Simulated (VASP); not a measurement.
# Relaxed cell of NbB2: a test of cutoff and mesh

Aim: test the relaxed volume of NbB2 against cutoff and mesh. The starting structure is a measured crystal structure from the Crystallography Open Database. The first relaxation on each setting starts from this cell expanded by 3 % in volume.

Method: Kohn-Sham DFT with plane waves and PAW; PBEsol, in VASP 6.6.1.

**1. Starting point**

It takes space group P6/mmm (No. 191, hexagonal). Conventional cell: a = 3.110 Å, b = 3.110 Å, c = 3.270 Å, α = 90.00°, β = 90.00°, γ = 120.00°. Nearest to Nb lie 12 B at 2.43 Å. Nearest to B lie 3 B at 1.80 Å and 6 Nb at 2.43 Å. Farther neighbours are not listed.

**2. Reference relaxation**

This run starts from the cell of an earlier relaxation, which isn't shown; the restart sets up the plane waves anew.

The input, INCAR:

```
SYSTEM = NbB2
PREC = Accurate
ENCUT = 450
EDIFF = 1E-06
NELM = 100
ISMEAR = 1
SIGMA = 0.15
LREAL = .FALSE.
ALGO = Normal
GGA = PS
NBANDS = 15
LORBIT = 11
LWAVE = .FALSE.
LCHARG = .FALSE.
KPAR = 4
IBRION = 2
NSW = 50
ISIF = 3
EDIFFG = -0.006
```

The input, POSCAR:

```
NbB2
1.0
    3.0957593851      0.0000000000      0.0000000000
   -1.5478796925      2.6810062715      0.0000000000
    0.0000000000      0.0000000000      3.2849700767
Nb B
1 2
Direct
    0.0000000000      0.0000000000      0.0000000000
    0.6666666667      0.3333333333      0.5000000000
    0.3333333333      0.6666666667      0.5000000000
```

The input, KPOINTS:

```
Automatic mesh
0
Gamma
14 14 12
0 0 0
```

The projector-augmented-wave data sets are Nb_sv and B (PBE family, release 64).

On the command line:

```sh
$ mpirun -np 4 vasp_std
```

The program printed:

```text
[banner, memory and clock lines left out]
running    4 mpi-ranks, on    1 nodes
 distrk:  each k-point on    1 cores,    4 groups
 distr:  one band on    1 cores,    1 groups

 POSCAR found type information on POSCAR NbB
 POSCAR found :  2 types and       3 ions
|                                                                             |
|               ----> ADVICE to this user running VASP <----                  |
|                                                                             |
|     You enforced a specific xc type in the INCAR file but a different       |
|     [... a line on the potential file left out ...]
|     I HOPE YOU KNOW WHAT YOU ARE DOING!                                     |
|                                                                             |

 LDA part: xc-table for (Slater+PW92), standard interpolation
 POSCAR, INCAR and KPOINTS ok, starting setup
 FFT: planning ... GRIDC
 FFT: planning ... GRID_SOFT
 FFT: planning ... GRID
 WAVECAR not read
 entering main loop
       N       E                     dE             d eps       ncg     rms          rms(c)
DAV:   1     0.122950118234E+03    0.12295E+03   -0.92573E+03  5048   0.112E+03
DAV:   2    -0.251890238027E+02   -0.14814E+03   -0.14424E+03  6139   0.386E+02
DAV:   3    -0.304248122475E+02   -0.52358E+01   -0.51468E+01  8041   0.623E+01
DAV:   4    -0.306221596633E+02   -0.19735E+00   -0.19716E+00  6509   0.111E+01
DAV:   5    -0.306269468888E+02   -0.47872E-02   -0.47863E-02  8241   0.159E+00    0.122E+01
DAV:   6    -0.273867723471E+02    0.32402E+01   -0.12682E+01  8156   0.273E+01    0.308E+00
DAV:   7    -0.274075492401E+02   -0.20777E-01   -0.46099E-01  6097   0.580E+00    0.201E+00
DAV:   8    -0.274060029586E+02    0.15463E-02   -0.61751E-02  9053   0.212E+00    0.317E-01
DAV:   9    -0.274055056121E+02    0.49735E-03   -0.59308E-03  7675   0.701E-01    0.119E-01
DAV:  10    -0.274053794631E+02    0.12615E-03   -0.64297E-04  6790   0.251E-01    0.281E-02
DAV:  11    -0.274053792360E+02    0.22705E-06   -0.35528E-05  7372   0.629E-02    0.128E-02
DAV:  12    -0.274053781801E+02    0.10559E-05   -0.24545E-06  5710   0.124E-02    0.227E-03
DAV:  13    -0.274053782411E+02   -0.61014E-07   -0.49717E-07  3584   0.855E-03
   1 F= -.27405378E+02 E0= -.27405404E+02  d E =-.274054E+02
 curvature:   0.00 expect dE= 0.000E+00 dE for cont linesearch  0.000E+00
 trial: gam= 0.00000 g(F)=  0.581E-49 g(S)=  0.268E-05 ort = 0.000E+00 (trialstep = 0.100E+01)
 search vector abs. value=  0.268E-05
 reached required accuracy - stopping structural energy minimisation
```

It took 27 s on 4 MPI ranks of AMD EPYC 7R43, shared host; peak memory 0.6 GiB; 1.7 min of CPU time.

The logs omit lines about the potential files and the build; timing stands in the text.

OUTCAR, selected parts (step 2):

```text
ion  position               nearest neighbor table
   1  0.000  0.000  0.000-   2 2.43   3 2.43   2 2.43   3 2.43   3 2.43   3 2.43   2 2.43   2 2.43
                             2 2.43   2 2.43   3 2.43   3 2.43
   2  0.667  0.333  0.500-   3 1.79   3 1.79   3 1.79   1 2.43   1 2.43   1 2.43   1 2.43   1 2.43
                             1 2.43
   3  0.333  0.667  0.500-   2 1.79   2 1.79   2 1.79   1 2.43   1 2.43   1 2.43   1 2.43   1 2.43
                             1 2.43

  LATTYP: Found a hexagonal cell.
 ALAT       =     3.0957593851
 C/A-ratio  =     1.0611193145

 Subroutine GETGRP returns: Found 24 space group operations
 (whereof 24 operations were pure point group operations)

The static configuration has the point symmetry D_6h.

 Found    168 irreducible k-points:

   k-points           NKPTS =    168   k-points in BZ     NKDIM =    168   number of bands    NBANDS=     15

   dimension x,y,z NGX =    24 NGY =   24 NGZ =   24
   dimension x,y,z NGXF=    48 NGYF=   48 NGZF=   48

   ENCUT  =  450.0 eV  33.07 Ry    5.75 a.u.   5.35  5.35  5.68*2*pi/ulx,y,z

   NELECT =      19.0000    total number of electrons

 k-points in reciprocal lattice and weights: Automatic mesh
   0.00000000  0.00000000  0.00000000       0.000
   0.07142857  0.00000000  0.00000000       0.003
   0.14285714  0.00000000  0.00000000       0.003
   0.21428571  0.00000000  0.00000000       0.003
   0.28571429  0.00000000  0.00000000       0.003
   0.35714286  0.00000000  0.00000000       0.003
   0.42857143  0.00000000  0.00000000       0.003
   0.50000000  0.00000000  0.00000000       0.001
   0.07142857  0.07142857  0.00000000       0.003
[...]
0.28571429  0.28571429  0.50000000       0.003
   0.35714286  0.28571429  0.50000000       0.003

 average (electrostatic) potential at core
       1 -76.4658       2 -20.8024       3 -20.8024

 E-fermi :  12.6404

 k-point     1 :       0.0000    0.0000    0.0000
  band No.  band energies     occupation
    ...
      5      -1.7074      2.00000
      6       8.2282      2.00000
      7       8.2282      2.00000
      8       8.2954      2.00000
      9       9.5576      2.00000
     10      13.9363     -0.00000
     11      13.9363     -0.00000
     12      15.9116      0.00000
     13      15.9116      0.00000
     14      16.9025      0.00000
    ...

 k-point     2 :       0.0714    0.0000    0.0000
  band No.  band energies     occupation
    ...
      5      -1.6011      2.00000
      6       7.9603      2.00000
      7       8.2612      2.00000
      8       8.3752      2.00000
      9       9.3716      2.00000
     10      13.8831     -0.00000
     11      14.2046     -0.00000
     12      15.1836     -0.00000
     13      15.3395     -0.00000
     14      17.3726      0.00000
    ...

 k-point     3 :       0.1429    0.0000    0.0000
  band No.  band energies     occupation
    ...
      5      -1.2907      2.00000
      6       7.2779      2.00000
      7       8.3403      2.00000
      8       8.5713      2.00000
      9       8.9402      2.00000
     10      13.7386     -0.00000
     11      14.2391     -0.00000
     12      14.7385     -0.00000
     13      14.8176     -0.00000
     14      18.1854      0.00000
    ...

  Total        0.0081924      0.0081924      0.0057008      0.0000000      0.0000000     -0.0000000
  in kB        0.4814219      0.4814219      0.3350039      0.0000000      0.0000000     -0.0000000
  external PRESSURE =       0.4326159 kB  Pullay stress =       0.0000000 kB

  energy-cutoff  :      450.00
  volume of cell :       27.26
      direct lattice vectors                 reciprocal lattice vectors
     3.095759385  0.000000000  0.000000000     0.323022521  0.186497139  0.000000000
    -1.547879693  2.681006271  0.000000000     0.000000000  0.372994279  0.000000000
     0.000000000  0.000000000  3.284970077     0.000000000  0.000000000  0.304416776

 POSITION                                       TOTAL-FORCE (eV/Angst)
 -----------------------------------------------------------------------------------
      0.00000      0.00000      0.00000        -0.000000      0.000000      0.000000
      1.54788      0.89367      1.64249        -0.000000      0.000000      0.000000
     -0.00000      1.78734      1.64249         0.000000      0.000000     -0.000000
 -----------------------------------------------------------------------------------
    total drift:                               -0.000000      0.000000      0.000000

  FREE ENERGIE OF THE ION-ELECTRON SYSTEM (eV)
  ---------------------------------------------------
  free  energy   TOTEN  =       -27.4053782411 eV

  energy  without entropy=      -27.4054567572  energy(sigma->0) =      -27.40540441

 reached required accuracy - stopping structural energy minimisation

 total charge
# of ion       s       p       d       tot
------------------------------------------
    1        2.153   6.058   2.586  10.797
    2        0.665   1.302   0.000   1.967
    3        0.665   1.302   0.000   1.967
--------------------------------------------------
tot          3.483   8.662   2.586  14.731

[... 3 further parts left out ...]
```

This run has no spin polarisation. Its electron count is odd, so without a moment it is a metal by construction. The PAW data sets were made with PBE, which is usual practice but a small mismatch for other functionals. The run keeps the 24 symmetry operations of its start, so it cannot find a distortion of lower symmetry.

The reference relaxation ends at 9.088 Å³ an atom.

**3. Relaxation with a cutoff of 320 eV**

Against step 2 the input has ENCUT = 320. This run starts from the cell of an earlier relaxation, which isn't shown; the restart sets up the plane waves anew.

INCAR: that of step 2 with these lines changed.

```diff
@@ -2,3 +2,3 @@
 PREC = Accurate
-ENCUT = 450
+ENCUT = 320
 EDIFF = 1E-06
```

The input, POSCAR:

```
NbB2
1.0
    3.0932922823      0.0000000000      0.0000000000
   -1.5466461411      2.6788696978      0.0000000000
    0.0000000000      0.0000000000      3.2817562161
Nb B
1 2
Direct
    0.0000000000      0.0000000000      0.0000000000
    0.6666666667      0.3333333333      0.5000000000
    0.3333333333      0.6666666667      0.5000000000
```

KPOINTS is that of step 2.

On the command line:

```sh
$ mpirun -np 4 vasp_std
```

The program printed:

```text
[banner, memory and clock lines left out]
running    4 mpi-ranks, on    1 nodes
[...]
[... a notice as in an earlier step ...]

 LDA part: xc-table for (Slater+PW92), standard interpolation
 POSCAR, INCAR and KPOINTS ok, starting setup
[...]
entering main loop
       N       E                     dE             d eps       ncg     rms          rms(c)
DAV:   1     0.862109260289E+02    0.86211E+02   -0.76449E+03  5120   0.873E+02
DAV:   2    -0.272105012305E+02   -0.11342E+03   -0.11069E+03  6559   0.318E+02
DAV:   3    -0.304986405441E+02   -0.32881E+01   -0.32565E+01  7814   0.463E+01
DAV:   4    -0.306097002669E+02   -0.11106E+00   -0.11101E+00  6659   0.811E+00
[...]
DAV:  10    -0.273884842838E+02    0.91926E-04   -0.44314E-04  6524   0.198E-01    0.280E-02
DAV:  11    -0.273884842701E+02    0.13634E-07   -0.26996E-05  7688   0.428E-02    0.999E-03
DAV:  12    -0.273884850102E+02   -0.74013E-06   -0.18451E-06  5666   0.889E-03
   1 F= -.27388485E+02 E0= -.27388511E+02  d E =-.273885E+02
[...]
DAV:   2    -0.273884956726E+02    0.20577E-03   -0.82203E-04  6640   0.333E-01    0.381E-02
DAV:   3    -0.273884704000E+02    0.25273E-04   -0.89408E-05  8829   0.793E-02    0.142E-02
DAV:   4    -0.273884719878E+02   -0.15878E-05   -0.16789E-05  8667   0.262E-02    0.101E-02
DAV:   5    -0.273884771349E+02   -0.51471E-05   -0.69370E-06  9105   0.163E-02    0.378E-03
DAV:   6    -0.273884768363E+02    0.29861E-06   -0.33021E-07  3472   0.647E-03
   2 F= -.27388477E+02 E0= -.27388501E+02  d E =0.817399E-05
 trial-energy change:    0.000008  1 .order    0.000007   -0.000035    0.000050
 step:   0.4148(harm=  0.4148)  dis= 0.00000  next Energy=   -27.388492 (dE=-0.729E-05)
[...]
N       E                     dE             d eps       ncg     rms          rms(c)
DAV:   1    -0.273885690558E+02   -0.91921E-04   -0.23201E-03  5719   0.616E-01    0.723E-02
DAV:   2    -0.273885036551E+02    0.65401E-04   -0.27805E-04  6597   0.194E-01    0.225E-02
DAV:   3    -0.273884930615E+02    0.10594E-04   -0.30526E-05  8831   0.469E-02    0.808E-03
DAV:   4    -0.273884927455E+02    0.31602E-06   -0.56886E-06  8369   0.152E-02
   3 F= -.27388493E+02 E0= -.27388518E+02  d E =-.773524E-05
[...]
reached required accuracy - stopping structural energy minimisation
```

The job ended after 23 s (4 MPI ranks; peak memory 0.45 GiB).

Parts of OUTCAR (step 3):

```text
  Total        0.0091996      0.0091996      0.0164628      0.0000000     -0.0000000      0.0000000
  in kB        0.5422874      0.5422874      0.9704269      0.0000000     -0.0000000      0.0000000
  external PRESSURE =       0.6850006 kB  Pullay stress =       0.0000000 kB

 POSITION                                       TOTAL-FORCE (eV/Angst)
 -----------------------------------------------------------------------------------
     -1.54633      2.67832     -0.00000        -0.000000      0.000000     -0.000000
      1.54633      0.89277      1.64070        -0.000000     -0.000000     -0.000000
     -0.00000      1.78554      1.64070         0.000000     -0.000000      0.000000
 -----------------------------------------------------------------------------------
    total drift:                               -0.000000      0.000000     -0.000000

  FREE ENERGIE OF THE ION-ELECTRON SYSTEM (eV)
  ---------------------------------------------------
  free  energy   TOTEN  =       -27.3884927455 eV

  energy  without entropy=      -27.3885691782  energy(sigma->0) =      -27.38851822

[... 2 parts as in an earlier step ...]

[... 2 further parts left out ...]
[key lines of the parts left out:]
E-fermi :  12.6883
```

With a cutoff of 320 eV the cell ends at 9.060 Å³ an atom, -0.31 % from the reference.

**4. Relaxation with a 7×7×6 mesh**

Against step 2 the input has a 7×7×6 mesh. This run starts from the cell of an earlier relaxation, which isn't shown; the restart sets up the plane waves anew.

INCAR: that of step 3 with these lines changed.

```diff
@@ -2,3 +2,3 @@
 PREC = Accurate
-ENCUT = 320
+ENCUT = 450
 EDIFF = 1E-06
```

The input, POSCAR:

```
NbB2
1.0
    3.0896152414      0.0000000000      0.0000000000
   -1.5448076207      2.6756852870      0.0000000000
    0.0000000000      0.0000000000      3.3016765196
Nb B
1 2
Direct
    0.0000000000      0.0000000000      0.0000000000
    0.6666666667      0.3333333333      0.5000000000
    0.3333333333      0.6666666667      0.5000000000
```

The input, KPOINTS:

```
Automatic mesh
0
Gamma
7 7 6
0 0 0
```

On the command line:

```sh
$ mpirun -np 4 vasp_std
```

The program printed:

```text
[... set-up lines as in an earlier step ...]
 entering main loop
       N       E                     dE             d eps       ncg     rms          rms(c)
DAV:   1     0.126655689981E+03    0.12666E+03   -0.93524E+03   960   0.113E+03
DAV:   2    -0.252668718597E+02   -0.15192E+03   -0.14744E+03  1226   0.392E+02
DAV:   3    -0.304773364174E+02   -0.52105E+01   -0.50469E+01  1538   0.619E+01
DAV:   4    -0.306348960874E+02   -0.15756E+00   -0.15746E+00  1239   0.969E+00
[...]
DAV:  11    -0.273845099383E+02   -0.19129E-05   -0.31335E-05  1362   0.650E-02    0.157E-02
DAV:  12    -0.273845074288E+02    0.25095E-05   -0.78986E-06  1345   0.234E-02    0.234E-03
DAV:  13    -0.273845074765E+02   -0.47669E-07   -0.54086E-07   635   0.861E-03
   1 F= -.27384507E+02 E0= -.27384595E+02  d E =-.273845E+02
[...]
reached required accuracy - stopping structural energy minimisation
```

Wall time 6.2 s (4 MPI ranks); peak memory 0.44 GiB.

From OUTCAR (step 4):

```text
  Total       -0.0025188     -0.0025188     -0.0022050      0.0000000     -0.0000000      0.0000000
  in kB       -0.1478554     -0.1478554     -0.1294344      0.0000000     -0.0000000      0.0000000
  external PRESSURE =      -0.1417151 kB  Pullay stress =       0.0000000 kB

 POSITION                                       TOTAL-FORCE (eV/Angst)
 -----------------------------------------------------------------------------------
      0.00000      0.00000      0.00000        -0.000000      0.000000      0.000000
      1.54481      0.89190      1.65084         0.000000     -0.000000      0.000000
     -0.00000      1.78379      1.65084        -0.000000      0.000000     -0.000000
 -----------------------------------------------------------------------------------
    total drift:                               -0.000000      0.000000      0.000000

  FREE ENERGIE OF THE ION-ELECTRON SYSTEM (eV)
  ---------------------------------------------------
  free  energy   TOTEN  =       -27.3845074765 eV

  energy  without entropy=      -27.3847699483  energy(sigma->0) =      -27.38459497

[... 1 part as in an earlier step ...]

[... 3 further parts left out ...]
[key lines of the parts left out:]
E-fermi :  12.8234
```

With a 7×7×6 mesh the cell ends at 9.098 Å³ an atom, +0.11 % from the reference, a by -0.2 % and c by +0.5 %.

(Part 1 of 2 ends here.)

[Lines on the potential files, build, host, timing and source positions are cut from VASP's logs without a mark.]

[Logs are printed without paths, hosts, clocks, repeated set-up lines and the standing remarks that a program may print on its own settings, such as how far it seeks lower states.]

[Hosts, paths, dates, database ids (printed as entryN), source tags and the programs' standing remarks are cut or masked in the printed files.]
